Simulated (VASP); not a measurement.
# LaPb3 (Pm-3m) in VASP: notebook, part 2 of 2

VASP 6.6.1. Earlier steps stand in the parts before.

## Step 6: Single point, PBEsol

File INCAR:

```
PREC     = Accurate       # precision mode
ENCUT    = 500            # plane-wave cutoff, eV
EDIFF    = 1E-6           # SCF threshold, eV
ISMEAR   = 1              # smearing method
SIGMA    = 0.15           # smearing width, eV
LREAL    = False          # projectors in reciprocal space
LASPH    = True           # aspherical terms in the spheres
NELM     = 200            # most SCF steps
ALGO     = Normal         # electronic algorithm
ISIF     = 2              # what is computed and relaxed
LWAVE    = False          # write WAVECAR
LCHARG   = False          # write CHGCAR
GGA      = PS             # functional
NBANDS   = 34             # bands
GGA_COMPAT= False        
LMAXMIX  = 6              # l up to which the mixer works
```

File KPOINTS:

```
Automatic mesh
0
Gamma
  6 6 6
```

File POSCAR:

```
LaPb3
1.0
    4.8930000000      0.0000000000      0.0000000000
    0.0000000000      4.8930000000      0.0000000000
    0.0000000000      0.0000000000      4.8930000000
La Pb
1 3
Direct
    0.0000000000      0.0000000000      0.0000000000
    0.0000000000      0.5000000000      0.5000000000
    0.5000000000      0.0000000000      0.5000000000
    0.5000000000      0.5000000000      0.0000000000
```

Potentials or basis: VASP PAW PBE potentials, release 64 (La, Pb_d).

Command:

```console
> cat potpaw_PBE.64/La/POTCAR potpaw_PBE.64/Pb_d/POTCAR > POTCAR
> mpirun -np 1 vasp_std > vasp.out
```

OUTCAR:

```text
PREC = Accurate
   ENCUT = 500
   EDIFF = 1E-6
   ISMEAR = 1
   LREAL = False
   LASPH = True
   NELM = 200
   ISIF = 2
   GGA = PS

 ion  position               nearest neighbor table
   1  0.000  0.000  0.000-   2 3.46   3 3.46   4 3.46   2 3.46   3 3.46   2 3.46   4 3.46   2 3.46
                             3 3.46   4 3.46   3 3.46   4 3.46
   2  0.000  0.500  0.500-   1 3.46   3 3.46   4 3.46   1 3.46   4 3.46   1 3.46   3 3.46   1 3.46
                             3 3.46   4 3.46   4 3.46   3 3.46
   3  0.500  0.000  0.500-   1 3.46   2 3.46   4 3.46   1 3.46   4 3.46   2 3.46   4 3.46   4 3.46
                             1 3.46   2 3.46   1 3.46   2 3.46
   4  0.500  0.500  0.000-   1 3.46   2 3.46   3 3.46   2 3.46   3 3.46   1 3.46   3 3.46   3 3.46
                             1 3.46   2 3.46   2 3.46   1 3.46

  LATTYP: Found a simple cubic cell.
 ALAT       =     4.8930000000

  Lattice vectors:

 A1 = (   4.8930000000,   0.0000000000,   0.0000000000)
 A2 = (   0.0000000000,   4.8930000000,   0.0000000000)
 A3 = (   0.0000000000,   0.0000000000,   4.8930000000)

Analysis of symmetry for initial positions (statically):
[... 174 lines left out ...]

 val. band max:        8.2189953140   @ k =   0.1667   0.1667   0.0000
 cond. band min:       8.3681207347   @ k =   0.3333   0.0000   0.0000
 fundamental gap:      0.1491254207
 Fermi energy:         8.3222372762

 k-point     1 :       0.0000    0.0000    0.0000
  band No.  band energies     occupation
      1     -24.6934      2.00000
      2      -8.7412      2.00000
      3      -8.7412      2.00000
      4      -8.7412      2.00000
      5      -8.7284      2.00000
      6      -8.5710      2.00000
[... 729 lines left out ...]
     33      10.2041     -0.00000
     34      10.9727     -0.00000

------------------------ aborting loop because EDIFF is reached ----------------------------------------

  FORCE on cell =-STRESS in cart. coord.  units (eV):
  Direction    XX          YY          ZZ          XY          YZ          ZX
  --------------------------------------------------------------------------------------
  -------------------------------------------------------------------------------------
  Total       -0.3536344     -0.3536344     -0.3536344      0.0000000     -0.0000000      0.0000000
  in kB       -4.8365913     -4.8365913     -4.8365913      0.0000000     -0.0000000      0.0000000
  external PRESSURE =      -4.8365913 kB  Pullay stress =       0.0000000 kB

 VOLUME and BASIS-vectors are now :
 -----------------------------------------------------------------------------
  energy-cutoff  :      500.00
  volume of cell :      117.15
      direct lattice vectors                 reciprocal lattice vectors
     4.893000000  0.000000000  0.000000000     0.204373595  0.000000000  0.000000000
     0.000000000  4.893000000  0.000000000     0.000000000  0.204373595  0.000000000
     0.000000000  0.000000000  4.893000000     0.000000000  0.000000000  0.204373595

 POSITION                                       TOTAL-FORCE (eV/Angst)
 -----------------------------------------------------------------------------------
      0.00000      0.00000      0.00000         0.000000      0.000000      0.000000
      0.00000      2.44650      2.44650         0.000000      0.000000      0.000000
      2.44650      0.00000      2.44650         0.000000      0.000000      0.000000
      2.44650      2.44650      0.00000         0.000000      0.000000      0.000000
 -----------------------------------------------------------------------------------
    total drift:                                0.000000      0.000000      0.000000

  FREE ENERGIE OF THE ION-ELECTRON SYSTEM (eV)
  ---------------------------------------------------
  free  energy   TOTEN  =       -19.2761948845 eV

  energy  without entropy=      -19.2794004612  energy(sigma->0) =      -19.27726341
```

Run time: 62 s. Hardware: 1 thread of Intel Xeon Platinum 8375C at 2.90GHz (Ice Lake), shared host; peak memory 0.25 GiB.

What came out:

- Free energy: -19.2762 eV
- Pressure: -0.5 GPa
- Band gap on the k mesh: zero (an odd number of electrons rules out a gap without spin polarisation)

Levels at points of the mesh, in eV from the Fermi level:
| k point | band 23 | band 24 | band 25 | band 26 | band 27 | band 28 | band 29 | band 30 |
| --- | --- | --- | --- | --- | --- | --- | --- | --- |
| (0.00, 0.00, 0.00) | -2.46 | -2.46 | -2.46 | 0.77 | 0.77 | 0.77 | 1.49 | 1.49 |
| (0.50, 0.00, 0.00) | -2.49 | -2.49 | -1.82 | -0.28 | 0.05 | 0.05 | 0.78 | 1.70 |
| (0.50, 0.50, 0.00) | -4.04 | -1.39 | -1.39 | -1.14 | 0.15 | 0.30 | 0.30 | 1.73 |
| (0.50, 0.50, 0.50) | -4.49 | -2.66 | -2.66 | -2.66 | 1.64 | 1.64 | 1.64 | 1.76 |

Caveat: the PAW data sets were made with another functional, which shifts forces and pressure a little; spin-orbit coupling is left out, which moves the levels of the heavy elements.

## Step 7: Overview

```csv
k mesh,gap on the mesh (eV),pressure (GPa)
2 × 2 × 2,none,1.8
3 × 3 × 3,none,-0.9
4 × 4 × 4,none,0.1
5 × 5 × 5,none,-0.4
6 × 6 × 6,none,-0.5
```

Alike in all rows: task single point; level PBEsol; potentials or basis VASP PAW PBE potentials, release 64 (La, Pb_d); no spin polarisation; cell as given; cutoff (eV) 500; smearing methfessel-paxton 0.15 eV.

Caveats: some runs use coarse meshes; the PAW data sets were made with another functional, which shifts forces and pressure a little; spin-orbit coupling is left out, which moves the levels of the heavy elements.

Absolute energies hang on the potentials; compare differences alone.

The gap in the log of VASP goes by the Fermi energy; the results here count the filled bands.